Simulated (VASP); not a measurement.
# Gallium: molecular dynamics, part 3 of 3

Aim: follow Gallium in time and read averages from the run. The start is a cell from a database of measured crystal structures.

VASP 6.6.1, plane waves and PAW; the level of theory is named at each step.

So far. Step 2 (Relax the host): The run ended after 8 ionic steps, 0.027 eV below its first step, once forces and stress met EDIFFG = -0.02.

## 3. Molecular dynamics (continued)

Level of this step: molecular dynamics on a force field learned on the fly from PBE, most frames from the fitted field; plane waves and PAW (Ga) (VASP).

From OUTCAR (step 3):

```text
 Found      8 irreducible k-points:

   k-points           NKPTS =      8   k-points in BZ     NKDIM =      8   number of bands    NBANDS=     72

   dimension x,y,z NGX =    36 NGY =   36 NGZ =   48
   dimension x,y,z NGXF=    72 NGYF=   72 NGZF=   96

   ENCUT  =  220.0 eV  16.17 Ry    4.02 a.u.  10.86 10.86 15.77*2*pi/ulx,y,z

   NELECT =      96.0000    total number of electrons

 E-fermi :   2.0669

 k-point     1 :       0.0000    0.0000    0.0000
  band No.  band energies     occupation
    ...
     49       1.7274      1.79851
     50       1.7848      1.72086
     51       1.8558      1.59204
     52       1.9897      1.24391
     53       2.1539      0.72689
     54       2.2525      0.46423
     55       2.5490      0.08554
     56       2.7937      0.01828
     57       2.8676      0.01139
     58       3.0157      0.00440
    ...

 k-point     2 :       0.5000    0.0000    0.0000
  band No.  band energies     occupation
    ...
     44       1.2746      1.98799
     45       1.4299      1.96763
     46       1.4930      1.95176
     47       1.7547      1.76438
     48       1.9878      1.24970
     49       2.8205      0.01541
     50       2.8447      0.01320
     51       3.0484      0.00357
     52       3.2124      0.00124
     53       3.2390      0.00104
    ...

  Total       -0.7344340      5.1135359      7.3865762     -3.3494960      1.4532069     -0.3546946
  in kB       -1.7923915     12.4796220     18.0269938     -8.1744698      3.5465622     -0.8656348
  external PRESSURE =       9.5714081 kB  Pullay stress =       0.0000000 kB

  energy-cutoff  :      220.00
  volume of cell :      656.49
      direct lattice vectors                 reciprocal lattice vectors
     0.000000000  7.725518689  4.582065959     0.107842146  0.064720573  0.109121083
     0.000000000 -7.725518689  4.582065959     0.107842146 -0.064720573  0.109121083
     9.272812484  0.000000000 -9.164131918     0.107842146  0.000000000  0.000000000

 POSITION                                       TOTAL-FORCE (eV/Angst)
 -----------------------------------------------------------------------------------
      4.37038      1.87371      1.37470        -0.111740      0.090067      0.366582
      1.46364      2.52228      6.12049        -0.135916      0.303970      0.020198
      6.32945      5.65470     -0.84570        -0.353370     -0.101593     -0.133678
      3.35208     -1.48558      3.28200         0.154555      0.060560      0.183064
      4.94173      0.13499     -3.86260         0.126518      0.148639     -0.532960
      7.61523      0.49371     -5.39459        -0.428018     -0.728755     -0.372926
      0.71635     -2.65758      3.21743        -0.082296      0.224224     -0.845382
      0.38019      5.15954      3.87712        -0.649309     -0.510168     -0.124713
      2.99989      4.15357      3.61682        -0.013633     -0.325552     -0.271700
      2.66565      2.98163     -0.12120        -0.052623     -0.170255     -0.065376
      4.89893      0.28391     -0.85205        -0.373640      0.093114     -0.303816
      5.75087     -0.34881      1.55832        -0.362940     -0.094562      0.509582
      8.92871      2.81936     -6.94170         1.207129     -1.160027     -1.571551
      5.64782     -5.27881     -0.95390        -0.482681      0.178553      0.283442
      0.52892     -0.21187      4.94804         0.332736     -0.256441      0.197928
      6.77348     -1.51722     -0.88067         0.399428     -0.516660     -0.159682
      2.13528     -1.44315      0.81991         1.251839     -1.279045     -0.024079
      3.16036      6.57682      2.01272         0.008232     -0.353419      0.219848
      5.36418     -2.98318     -2.88345        -0.857533      0.075807      0.393434
      4.18554      2.51503     -2.07432         0.430362      0.143340     -0.722108
      8.16886      2.88357     -4.77247        -0.033979      0.171042      0.659778
      7.85525      3.65805     -2.60474        -0.496053      0.560504      1.572891
      0.14843     -5.44561      3.89604        -0.425666     -0.227779      0.279546
      1.03534      0.49817      1.52750        -0.688259      1.650885      0.722870
      1.03037     -0.15870      7.73733        -0.329382      0.578615     -0.334370
      1.40748     -2.96213      5.64884        -0.004486      0.575125      0.959077
      6.59808      2.81454     -0.09098        -0.044998     -0.506080     -0.358080
      2.78308      1.33419      4.24293         0.144284      0.073270     -0.694430
      7.90060     -2.92680     -3.35442         0.346461      1.238003     -0.165163
      4.67986     -2.98748      1.06897         0.368723      0.073603      0.055645
      7.13064      0.80165     -2.62400         0.548304      0.047057      0.395007
      8.14554      6.42406     -2.94616         0.613009     -0.072039     -0.132803
 -----------------------------------------------------------------------------------
    total drift:                                0.005059     -0.015997      0.006075

  FREE ENERGIE OF THE ION-ELECTRON SYSTEM (eV)
  ---------------------------------------------------
  free  energy   TOTEN  =       -90.2045937236 eV

  energy  without entropy=      -89.3297502506  energy(sigma->0) =      -89.76717199

[... 7 further parts left out ...]
```

The trajectory, sampled:

```tsv
time (fs)	T (K)	potential (meV/atom)	conserved (meV/atom)
2.0	1801	0.0	0.00
164.0	808	125.2	0.80
340.0	851	105.6	-13.32
504.0	719	123.4	-12.12
666.0	888	103.8	-10.59
830.0	752	123.7	-7.62
1006.0	937	102.3	-5.93
1168.0	962	99.0	-6.06
1332.0	880	109.5	-5.87
1494.0	888	107.5	-6.88
1670.0	903	105.3	-7.18
1834.0	822	116.7	-5.91
1996.0	940	101.8	-6.03
2160.0	899	107.3	-5.65
2336.0	987	96.4	-5.51
2500.0	946	101.6	-5.51
```

Mean square displacement at the end: Ga 6.4 Å².

Positions (Å) at 2500.0 fs:

```xyz
32
Lattice="0.000 7.726 4.582 0.000 -7.726 4.582 9.273 0.000 -9.164" Properties=species:S:1:pos:R:3 pbc="T T T"
Ga    3.421    1.406    1.384
Ga    1.543    2.316    5.990
Ga    5.999   -0.729   -4.134
Ga    3.573   -1.594    3.480
Ga    4.723   -6.066   -0.104
Ga    7.604    0.776   -6.132
Ga    0.711   -2.100    3.413
Ga    0.357    4.623    4.907
Ga    2.850    3.789    3.286
Ga    2.269   -4.378    4.116
Ga    5.528    0.914   -1.368
Ga    5.389   -0.443    1.668
Ga    0.100    2.699    2.483
Ga    5.832   -3.991   -1.680
Ga    0.081    0.066    4.664
Ga    7.290   -1.911   -1.152
Ga    4.195   -1.852   -0.501
Ga    3.206    7.130    1.583
Ga    4.469    4.368    0.839
Ga    3.929   -4.912    2.325
Ga    7.374    2.683   -4.145
Ga    7.363    3.333   -1.285
Ga    0.201   -5.694    4.239
Ga    1.894   -0.698    1.184
Ga    0.739   -0.473    7.969
Ga    1.072   -2.276    5.987
Ga    6.752    2.192    0.959
Ga    2.110    1.015    3.902
Ga    7.703   -2.914   -3.698
Ga    5.625   -3.476    1.532
Ga    8.067    0.451   -2.406
Ga    7.852    5.745   -2.649
```

This step gave:

| Property | Result |
| --- | --- |
| electronic cycles | 777 |
| electrons | 96 |
| mean temperature over the second half | 898.8 K |
| mean potential energy over the second half | -2.837 eV/atom |
| drift of conserved energy | 0.9517 meV/atom/ps |
| first principles steps | 87 |

Second half of the stage. Table of pair distribution g(r), Ga-Ga by r; read off at these points:

```tsv
r (Å)	pair distribution g(r), Ga-Ga
0.04	0
0.21	0
0.47	0
0.64	0
0.90	0
1.07	0
1.24	0
1.50	0
1.67	0
1.84	0
2.10	0
2.27	0.029
2.53	1.25
2.70	2.48
2.87	2.38
3.13	1.51
3.30	1.08
3.47	0.941
3.73	0.653
3.90	0.687
4.16	0.766
4.33	0.77
4.50	0.834
4.76	1.01
4.93	1.11
5.10	1.15
5.36	1.18
5.44	1.21
5.53	1.09
5.79	1.06
5.96	0.963
```

Beyond half the shortest lattice vector, 4.5 Å, g(r) counts periodic images.

From every step, with the plain mean of all displacements taken off; figures from the saved frames alone differ a little. Table of mean square displacement, Ga by time:

time (fs), mean square displacement, Ga (Å²) and a bar:
```
      100       0.21 
      200       0.55 ##
      300       0.98 ####
      400       1.49 #######
      500       1.92 #########
      600       2.23 ###########
      700       2.43 ############
      800       2.62 #############
      900       2.97 ###############
     1000       3.23 ################
     1100       3.34 #################
     1200       3.49 ##################
     1300       3.82 ###################
     1400       4.04 ####################
     1500       4.30 ######################
     1600       4.35 ######################
     1700       4.40 ######################
     1800       4.61 ########################
     1900       4.57 #######################
     2000       4.68 ########################
     2100       4.88 #########################
     2200       5.38 ############################
     2300       5.49 ############################
     2400       5.81 ##############################
```

Root mean square errors on the training set, last refits. Fit errors, by row:

```tsv
energy (eV/atom)	force (eV/Å)	stress (kbar)
0.003316	0.05534	3.278
0.003555	0.05736	3.429
0.003512	0.05755	3.572
0.003168	0.05799	3.747
0.003113	0.0592	3.807
```

## 4. Summary of results

```json
{"stage 1 (nve, from 1801 K)": "mean temperature over the second half 899 K"}
```

In words: Over the second half of the last stage the temperature averages 899 K (no thermostat; its first frame stands at 1801 K). The stage lasts 2498 fs, and over its second half the mean square displacements average 4.8 Å² for Ga. In the last stage the displacement of Ga keeps growing, as in diffusion. The run is short and the cell small, so averages carry sampling noise and a crystal can overheat past its melting point. Pair distances beyond half the cell's width count periodic images.

What the underlying runs cost (VASP, PBE, Ga), all on 4 MPI ranks of Intel Xeon 6975P-C (Granite Rapids), shared host:

| run | atoms | k-mesh | cutoff | wall time |
| --- | --- | --- | --- | --- |
| cell relaxation | 4 | 6×6×5 | 350 eV | 19 s |
| dynamics of 1250 steps and a learned force field | 32 | 2×2×2 | 220 eV | 20 min |

[Lines on the potential files, build, host, timing and source positions are cut from VASP's logs without a mark.]

[Logs are printed without paths, hosts, clocks, repeated set-up lines and the standing remarks that a program may print on its own settings, such as how far it seeks lower states.]

[Hosts, paths, dates, database ids (printed as entryN), source tags and the programs' standing remarks are cut or masked in the printed files.]

[Runs that stopped without an error message from VASP are left out.]
